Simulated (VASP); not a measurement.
FeAl (CsCl type): the lattice constant a from VASP (plane waves, PAW) at several levels of theory. Static lattice, without spin polarisation, though PBE and similar functionals favour a ferromagnetic state for this compound, so part of the error can come from the missing moment. The measured value holds thermal and zero-point effects that the static calculation lacks.

```
level                  lattice constant a (Å)  error against measurement
---------------------  ----------------------  -------------------------
LDA                                     2.814                     -3.3 %
PBE                                     2.869                     -1.4 %
PBEsol                                  2.841                     -2.4 %
revPBE                                  2.884                     -0.9 %
RPBE                                    2.890                     -0.7 %
AM05                                    2.840                     -2.4 %
PW91                                    2.869                     -1.4 %
PBE-D3 (zero damping)                   2.841                     -2.4 %
PBE-D3(BJ)                              2.839                     -2.4 %
PBE-D4                                  2.842                     -2.4 %
optB88-vdW                              2.863                     -1.6 %
optB86b-vdW                             2.855                     -1.9 %
vdW-DF2                                 2.906                     -0.1 %
rev-vdW-DF2                             2.855                     -1.9 %
vdW-DF-cx                               2.849                     -2.1 %
TPSS                                    2.849                     -2.1 %
revTPSS                                 2.841                     -2.4 %
MS2                                     2.842                     -2.3 %
SCAN                                    2.833                     -2.6 %
r2SCAN                                  2.842                     -2.3 %
r2SCAN+rVV10                            2.838                     -2.5 %
```

Measured: 2.910 Å (as given by Yibo Liu et al., IUCrData (2023), doi:10.1107/s2414314623010659).

The cell of the LDA run:

```
AlFe
1.0
    2.81351     0.00000     0.00000
    0.00000     2.81351     0.00000
    0.00000     0.00000     2.81351
Al Fe
1 1
Direct
  0.50000   0.50000   0.50000
  0.00000   0.00000   0.00000
```

Only levels that ran to the end are used. Left out are those held back, those with too coarse a band path, GW runs whose mesh misses a band edge, hybrids' fits of cells that aren't cubic and levels without matching references; a question may draw on a part of the rest.

The compound is FeAl in the CsCl type structure.
